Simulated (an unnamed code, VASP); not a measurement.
## Si54N73 (start site: N_i (4-fold void)): VASP beside the unnamed code

Wanted: the spread between two codes on one cell, functional and k mesh. The cell is taken from a series of runs on this material, whose earlier steps may have relaxed, scaled, displaced or heated it; both programs get it as it stands.

Main program and level: unnamed code; plane waves, with VASP 6.6.1 beside it; r2SCAN.

### 1. The starting structure

The cell holds 127 atoms: 54 Si and 73 N. Its edges and angles: a = 13.206 Å, b = 13.206 Å, c = 8.731 Å, α = 90.0°, β = 90.0°, γ = 120.0°. It derives from Si3N4 (Si3N4 (P6_3/m)). Nearest the centre at fractional (0.354, 0.639, 0.218): N127 at 0.79 Å, Si2 at 1.95 Å, N71 at 2.25 Å, N65 at 2.50 Å, N89 at 2.54 Å, Si7 at 2.59 Å, Si5 at 2.63 Å, N61 at 2.77 Å. The cell carries charge −3.

### 2. The unnamed code: single point, r2SCAN

The unnamed code runs on its PAW soft_1 files.

With cell and atoms fixed, the geometry can't cause a difference; cores, projectors, grids and the points listed under the comparison can.

Contents of input.yaml:

```yaml
crystal:
  checkpoint: "../qm3_M2.relax.run"
  host: checkpoint
total_charge: -3
basis:
  ecutwfc: 500
  xc_grid: 2
hamiltonian:
  xc: r2scan
  pseudopotentials: { kind: paw, paw: { folder: soft_1 } }
kpoints:
  mp_grid: { grid: [1, 1, 1], shift: [0.25, 0.25, 0.25] }
magnetization:
  spin_polarized: true
  initial_magnetization: 2
  spin_locking: { lock_magnetization: hard }
scf:
  occupations: { method: fermi_dirac, width: 0.01 }
  max_iter: 100
output:
  forces: true
  eigenvalues: true
  charged_corrections:
    epsilon: [4.29, 4.29, 4.37]
    static_epsilon: [8.29, 8.29, 8.25]
    defect_position: [0.353657, 0.639349, 0.218405]
  eigenstates: { localisation: true }
  populations: true
  efg: {}
checkpoint:
  write: "../qm3_M2.r2scan.run"
  compress: false
  write_wavefunctions: false
  write_every: 100000
```

The run is started by

```console
> dft run input.yaml --threads 4 --pin off --max-ram 15073MiB --backend cpu --events-out ev --progress --plain --runs-dir out
```

Numbers of over 12 decimals in the logs are rounded to 6 here.

The program printed:

```text
Warning: This run holds its total moment fixed (magnetization.spin_locking.lock_magnetization: hard) and mixes its density by anderson or broyden (scf.mixing.algorithm, typed or taken by auto). Slabs with a fixed moment have converged under broyden above another state at the same moment, at the default mixing steps and at smaller ones, and under scf.lower_state_search: standard, light or off a state that such a mixer [...]
crystal.checkpoint: the structure is that of <dir>, a `relax` run, at its step 13: its result, under pbesol at a charge of -3 e; 127 atoms read, 2 with a starting moment; this deck's functional is r2scan; this run starts in the magnetic order that was found there; no density is read with it (checkpoint.read); crystal.structure_sha256 for this input is
Engine: dft, aarch64-unknown-linux-gnu
Pseudopotentials: kind: paw
Pseudopotential: Si, paw, valence charge 4, recommended cutoff 500 eV (meta_gga), soft_1/Si.paw
Pseudopotential: N, paw, valence charge 5, recommended cutoff 500 eV (meta_gga), soft_1/N.paw
Functional definition: r2SCAN
  parameter k0 = 0.174
  parameter k1 = 0.065
  parameter a1 = 4.9479
  exchange = r2scan_x(k0 = k0, k1 = k1, a1 = a1)
  correlation = r2scan_c
Crystal: 127 atoms, lattice volume = 1318.628 Å³
Basis set: ecut = 500 eV, 33415 PW (Γ), exchange–correlation on 200×200×128 points (8 copies of the dense FFT grid, shifted against one another)
Bands: 420, of which v1, the nominal top of the filled ones, is band 292 counted from 1 (291 counted from 0)
Symmetry: 1 space group operations
Space group: P1 (ITA 1), of the structure as read, at distance tolerance 1.1e-4 Å
Magnetic group: BNS 1.1 (UNI 1), of the structure as read, at distance tolerance 1.1e-4 Å
k-points: 1
Non-local potential: Si, projectors of the file, l = 0: 2, l = 1: 2, l = 2: 1
Non-local potential: N, projectors of the file, l = 0: 2, l = 1: 2, l = 2: 1
PAW form: soft (Blöchl's): semilocal exchange-correlation on the pseudo side does not see the compensation charge
PAW frozen core: Si, regenerated for the run's functional (the file was generated under x = pbe(κ = 0.804, μ = 0.219515), c = pbe(β = 0.066725))
PAW frozen core: N, regenerated for the run's functional (the file was generated under x = pbe(κ = 0.804, μ = 0.219515), c = pbe(β = 0.066725))
PAW one-centre angular grid: Si, 302 points (default); XC on 160 Gauss nodes
PAW one-centre angular grid: N, 302 points (default); XC on 160 Gauss nodes
Initial density: superposition of atomic densities (chi_scale 0.1, normalization cell, long waves kept (reshape's long-wave potential 0.07 eV rms))
Starting moments: Σ|m| = 2 μB on 2 of 127 sites
Initial wavefunctions: pseudopotential atomic-orbital guess
Functional: x = r2scan, c = r2scan; τ floored in thin density (d = 2e-4 eV/Å³)
SCF iter   1: F=—  HF=-62789.582674 eV  |F-HF|=—  |Δ(HF+E_count)|=         —  Δρ=7.30e-2 (↑7.25e-2 ↓7.30e-2)  dr2=2.92e2  dr2_τ=1.02e1  dr2_m=3.97e-1  M=2.000 μB ∫|m|=2.175 μB  β_m=1.20  ethr=3.10e-3  ⟨swp⟩=6.5  Hψ=3809  notcnv=0  defer=100
preconditioner: auto → Resta (q_TF=auto, 2.382 Å⁻¹)  ε∞=3.3  [insulator: Δε(μ)=0.073 eV  Ē_g=16.100 eV  σ=0.010 eV  W_gap=0.95  n_scr=282 (ndim 8)  ℏωp=24.6 eV  f_vac=0.009  D(μ)=5.05/eV (n_scr^D=8)  ε∞_Penn≈3.3]
spin=Collinear: Resta preconditioning applied to the charge; magnetization (m = ρ↑ − ρ↓) channel mixes plain (no charge-response kernel on spin).
SCF iter   2: F=—  HF=-62731.988300 eV  |F-HF|=—  |Δ(HF+E_count)|=    5.76e1  Δρ=3.96e-2 (↑3.92e-2 ↓3.96e-2)  dr2=8.28e1  dr2_τ=6.75e-1  dr2_m=8.28e-3  M=2.000 μB ∫|m|=2.202 μB  β_m=1.20  ethr=3.10e-3  ⟨swp⟩=3.0  Hψ=1586  notcnv=0  defer=237  κ⁻¹=1.0e0(r=1)
SCF iter   3: F=—  HF=-62721.977011 eV  |F-HF|=—  |Δ(HF+E_count)|=    1.00e1  Δρ=1.87e-2 (↑1.86e-2 ↓1.87e-2)  dr2=1.03e1  dr2_τ=9.17e-2  dr2_m=6.81e-3  M=2.000 μB ∫|m|=2.361 μB  β_m=1.20  ethr=3.10e-3  ⟨swp⟩=3.0  Hψ=1538  notcnv=0  defer=239  κ⁻¹=6.9e-2(r=2)
SCF iter   4: F=—  HF=-62723.140353 eV  |F-HF|=—  |Δ(HF+E_count)|=    1.16e0  Δρ=1.21e-2 (↑1.20e-2 ↓1.21e-2)  dr2=3.46e0  dr2_τ=4.53e-2  dr2_m=9.39e-4  M=2.000 μB ∫|m|=2.326 μB  β_m=1.20  ethr=1.77e-3  ⟨swp⟩=2.5  Hψ=1012  notcnv=0  defer=240  κ⁻¹=5.6e-3(r=3)
SCF iter   5: F=—  HF=-62723.744957 eV  |F-HF|=—  |Δ(HF+E_count)|=   6.05e-1  Δρ=1.35e-3 (↑1.35e-3 ↓1.32e-3)  dr2=6.49e-2  dr2_τ=1.35e-3  dr2_m=2.18e-3  M=2.000 μB ∫|m|=2.272 μB  β_m=1.20  ethr=5.93e-4  ⟨swp⟩=3.0  Hψ=1065  notcnv=0  defer=240  κ⁻¹=1.8e-4(r=4)
[...]
k-point 0 ↓: bands = [... 288 lower, 7.9894, 8.2022, 9.0483, 11.5198, 13.2975, 13.3329, 13.3886, 13.5671, ... 124 higher]
--- Löwdin populations: 127 sites ---
  site symbol       q [e]    m [muB]
     0     Si      2.5819     0.0130
     1     Si      2.6515    -0.0178
     2     Si      2.5873     0.0255
     3     Si      2.5885     0.0173
     4     Si      2.5848     0.0066
     5     Si      2.5959     0.0116
     6     Si      2.6514    -0.0190
     7     Si      2.5816     0.0169
     8     Si      2.5775     0.0155
     9     Si      2.5979     0.0137
    10     Si      2.5696     0.0064
    11     Si      2.5782     0.0100
    12     Si      2.5787     0.0035
    13     Si      2.5897     0.0102
    14     Si      2.5894     0.0246
    15     Si      2.5760     0.0129
    16     Si      2.5763     0.0145
    17     Si      2.5885     0.0070
    18      N      5.9805    -0.0005
    19      N      5.9649    -0.0004
    20      N      5.9762    -0.0039
    21      N      5.9709     0.0007
    22      N      5.9783    -0.0033
    23      N      5.9787    -0.0025
[...]
119      N      5.9717    -0.0001
   120      N      5.9758     0.0024
   121      N      5.9729    -0.0012
   122      N      5.9769     0.0003
   123      N      5.9732     0.0026
   124      N      5.9722     0.0064
   125      N      5.9729    -0.0013
   126      N      5.8049     0.7943
  spilling = 0.014739 (of n_electrons = 584.000000)
```

It took 4.6 min on 4 threads of Arm Neoverse V2, shared host; peak memory 6.8 GiB.

### 3. VASP: single point, r2SCAN

The same cell, functional, mesh and smearing now go to VASP, with its own data sets.

Lines of VASP's logs that name or quote its potential files are left out.

Contents of INCAR:

```
SYSTEM = Si54N73
PREC = Accurate
ENCUT = 580
EDIFF = 1E-06
NELM = 200
ISMEAR = -1
SIGMA = 0.01
LREAL = Auto
ALGO = Normal
METAGGA = R2SCAN
LASPH = .TRUE.
NELECT = 584
NBANDS = 384
ISPIN = 2
MAGMOM = 0 -0 0 0 0 0 -0 0 0 0 0 0 0 0 0 0 0 0 0 0 0 0 0 0 0 0.01 0 0 0 0 0 0 0 0 0 0 0 0 0.01 0 0 0 0 0.01 0.01 0 0 0 0 0 0.01 0 0 0 -0 0 -0 0 -0 -0 0.15 -0 0 0 0.02 0 -0 0 0 0 0.01 0 0 0 -0 0 0 -0 -0 0 -0 0 -0 -0 -0 -0 0 0 -0 0 0 0 0 0 0 0 0.01 -0 -0 0 0 -0 -0 -0 -0 0 -0 -0 0 0 0 -0 -0 0 0 0 0 0 0 -0 0 -0 0 0 0 -0 0.52
LORBIT = 11
LWAVE = .FALSE.
LCHARG = .FALSE.
ISIF = 2
ISYM = 0
NUPDOWN = 2
GGA_COMPAT = .FALSE.
LMIXTAU = .TRUE.
NCORE = 4
```

Contents of POSCAR:

```
Si54N73
1.0
   11.4366858822      6.6029736727      0.0000000000
  -11.4366858822      6.6029736727      0.0000000000
    0.0000000000      0.0000000000      8.7307673276
Si N
54 73
Direct
    0.0218065250      0.8071761319      0.2500019790
    0.3462789944      0.4889874494      0.2419035355
[... 2 atom lines left out ...]
    0.5489302034      0.6848115245      0.0797554135
[... 1 atom line left out ...]
    0.1630476596      0.4735122600      0.0985206741
[... 2 atom lines left out ...]
    0.1963390934      0.2233145307      0.2509471497
    0.5269834188      0.8779829040      0.2487892160
[... 1 atom line left out ...]
    0.1225457944      0.6455830950      0.2491142768
[... 2 atom lines left out ...]
    0.3141385441      0.8600276860      0.0834501188
[... 3 atom lines left out ...]
    0.3518944259      0.4733882504      0.5795290277
[... 2 atom lines left out ...]
    0.5461704489      0.6852518111      0.4148377761
[... 1 atom line left out ...]
    0.1338574303      0.4462082601      0.4238038582
[... 3 atom lines left out ...]
    0.5269903887      0.8794551268      0.5826525178
[... 1 atom line left out ...]
    0.1209875043      0.6458124262      0.5831180402
[... 2 atom lines left out ...]
    0.3145752707      0.8608301190      0.4156540420
[... 3 atom lines left out ...]
    0.3571902967      0.4735410662      0.9143818014
[... 2 atom lines left out ...]
    0.5468288067      0.6857918222      0.7479262306
[... 1 atom line left out ...]
    0.1414188153      0.4540592608      0.7572383397
[... 3 atom lines left out ...]
    0.5278912987      0.8799915720      0.9165390715
[... 1 atom line left out ...]
    0.1173325078      0.6466201670      0.9175196844
[... 5 atom lines left out ...]
    0.0019287707      0.6677858631      0.2531998205
    0.3358630763      0.3418847245      0.2464703427
    0.6664123639      0.0003912594      0.2503848870
    0.0083703303      0.3413004757      0.0834651146
[... 1 atom line left out ...]
    0.6722027967      0.6700609259      0.0820066095
    0.1874537249      0.4081309122      0.2711454345
[... 3 atom lines left out ...]
    0.4425462958      0.5397423540      0.0728490598
[... 1 atom line left out ...]
    0.1060167537      0.5706890370      0.0805609081
[... 3 atom lines left out ...]
    0.5479361621      0.7578639924      0.2471114738
[... 2 atom lines left out ...]
    0.4540125049      0.8775317156      0.0827178181
[... 1 atom line left out ...]
    0.2419027811      0.7880427784      0.2500257604
    0.5803043934      0.4531670628      0.2504694474
[... 4 atom lines left out ...]
    0.9926680001      0.3292934965      0.4287393583
[... 1 atom line left out ...]
    0.6681450293      0.6676029882      0.4164793959
    0.2120346246      0.4557168476      0.5890685409
[... 3 atom lines left out ...]
    0.4246194252      0.5475910425      0.4165271741
[... 1 atom line left out ...]
    0.1210278084      0.5725821808      0.4177539326
[... 3 atom lines left out ...]
    0.5457450352      0.7583322721      0.5818463160
[... 2 atom lines left out ...]
    0.4533922214      0.8757942861      0.4157546137
[... 1 atom line left out ...]
    0.2438996572      0.7858955625      0.5825389043
[... 3 atom lines left out ...]
    0.3338605345      0.3320383804      0.9112603363
[... 4 atom lines left out ...]
    0.2179133333      0.4575697144      0.9182397523
[... 3 atom lines left out ...]
    0.4257011416      0.5463943529      0.7452797025
[... 1 atom line left out ...]
    0.1226927145      0.5763593809      0.7514301999
[... 3 atom lines left out ...]
    0.5449452745      0.7576697802      0.9145550403
[... 4 atom lines left out ...]
    0.2427884950      0.7856289533      0.9167826856
[... 2 atom lines left out ...]
    0.2957114481      0.5853447717      0.1856434003
```

Contents of KPOINTS:

```
Points of the shifted mesh
1
Reciprocal
 0.2500000000  0.2500000000  0.2500000000 1
```

The projector-augmented-wave data sets are Si and N (PBE family, release 64).

The run is started by

```console
> mpirun -np 16 vasp_std
```

The program printed:

```text
[banner, memory and clock lines left out]
running   16 mpi-ranks, on    1 nodes
[...]
|                                                                             |
|               ----> ADVICE to this user running VASP <----                  |
|                                                                             |
|     You enforced a specific xc type in the INCAR file but a different       |
|     [... a line on the potential file left out ...]
|     I HOPE YOU KNOW WHAT YOU ARE DOING!                                     |
|                                                                             |

 LDA part: xc-table for (None), standard interpolation
 POSCAR, INCAR and KPOINTS ok, starting setup
[...]
entering main loop
       N       E                     dE             d eps       ncg     rms          rms(c)
DAV:   1     0.275994307096E+04    0.27599E+04   -0.31698E+05  1536   0.159E+03
DAV:   2    -0.126727612185E+04   -0.40272E+04   -0.38645E+04  1864   0.336E+02
DAV:   3    -0.157314212947E+04   -0.30587E+03   -0.30291E+03  1856   0.969E+01
DAV:   4    -0.158024888279E+04   -0.71068E+01   -0.70533E+01  1904   0.144E+01
DAV:   5    -0.158044041531E+04   -0.19153E+00   -0.19057E+00  1880   0.222E+00BRMIX: very serious problems
 the old and the new charge density differ
 old charge density:   581.00000 new  584.00000
    0.910E+01
DAV:   6    -0.134974171993E+04    0.23070E+03   -0.49246E+02  1752   0.313E+01    0.498E+01
DAV:   7    -0.128722237882E+04    0.62519E+02   -0.32299E+01  1840   0.111E+01    0.214E+01
DAV:   8    -0.134256591030E+04   -0.55344E+02   -0.20024E+01  1616   0.979E+00    0.122E+01
DAV:   9    -0.127420909018E+04    0.68357E+02   -0.14669E+01  1592   0.812E+00    0.247E+00
[...]
DAV:  21    -0.127269162548E+04   -0.22583E-04   -0.62566E-06  1640   0.633E-03    0.717E-03
DAV:  22    -0.127269162899E+04   -0.35124E-05   -0.11832E-06  1088   0.239E-03    0.377E-03
DAV:  23    -0.127269162901E+04   -0.15672E-07   -0.12824E-06  1072   0.227E-03
   1 F= -.12726916E+04 E0= -.12726912E+04  d E =-.941897E-03  mag=     2.0000
```

Parts of OUTCAR (step 3):

```text
 magnetization (x)
# of ion       s       p       d       tot
------------------------------------------
    1        0.003   0.003   0.000   0.006
    2       -0.003  -0.003   0.000  -0.005
    3        0.001   0.007   0.000   0.009
    4        0.001   0.005   0.000   0.005
    5        0.001   0.002   0.000   0.002
    6        0.005   0.003   0.000   0.008
[...]
125        0.002   0.000   0.000   0.002
  126        0.000  -0.001   0.000  -0.001
  127        0.020   0.505   0.000   0.525
--------------------------------------------------
tot          0.200   0.805   0.000   1.005
```

The run ends at a pressure of 2.77 GPa, with forces up to 0.37 eV/Å.

### 4. Comparison

Known differences besides the potentials themselves: VASP starts from the moments at which the unnamed code ended; VASP keeps PBE cores, the unnamed code makes them for the functional; the cutoff is 500 eV in the unnamed code and 580 eV in VASP (PREC = Accurate, projectors in real space); site moments are counted in spheres of each program's own size. Total energies have different zeros and are not compared.

The two programs side by side:

```csv
quantity,unnamed code,VASP,difference
"total moment, fixed by the input (μB)",2.00,2.00,0.00
moment on N127 (μB),0.52,0.53,-0.01
moment on N61 (μB),0.15,0.16,-0.01
```

Forces on 10 of the 127 atoms, those with the largest forces and the largest differences (eV/Å; atoms numbered as in POSCAR):

```csv
atom,"unnamed code x, y, z","VASP x, y, z"
Si2,"-0.073, -0.073, 0.057","-0.031, -0.063, 0.082"
Si7,"0.006, -0.022, 0.023","-0.008, -0.056, -0.009"
Si25,"0.131, -0.104, -0.101","0.129, -0.108, -0.094"
N56,"0.180, -0.123, 0.007","0.174, -0.119, 0.008"
N58,"-0.049, -0.229, 0.009","-0.050, -0.225, 0.008"
N61,"-0.283, 0.226, 0.079","-0.282, 0.220, 0.082"
N65,"-0.230, -0.032, -0.075","-0.236, -0.035, -0.076"
N67,"-0.033, 0.223, 0.041","-0.026, 0.225, 0.042"
N70,"0.122, -0.081, -0.008","0.123, -0.081, -0.008"
N127,"0.069, 0.072, -0.072","0.041, 0.117, -0.066"
```

The forces differ by 5.3 meV/Å r.m.s., which is 11.2 % of the r.m.s. force of 0.048 eV/Å (both taken over all components). The cell carries a charge of -3 e against a uniform background, so its pressure also hangs on how the neutralising background is counted, and in a defect's cell a gap may be the spacing between its levels.

### 5. Outcome

```yaml
r_m_s_force_difference_single_point_r2scan: 5.3 meV/Å
```

The r.m.s. force difference is 5.3 meV/Å (single point, r2SCAN), within the 12 meV/Å picked in this series as the mark of a large difference. How closely two codes agree says nothing of how well the functional describes the real material.

[Lines on the potential files, build, host, timing and source positions are cut from VASP's logs without a mark.]

[Logs are printed without paths, hosts, clocks, repeated set-up lines and the standing remarks that a program may print on its own settings, such as how far it seeks lower states.]

[Hosts, paths, dates, database ids (printed as entryN), source tags and the programs' standing remarks are cut or masked in the printed files.]

[VASP runs that did not converge can be left out without a line of their own.]
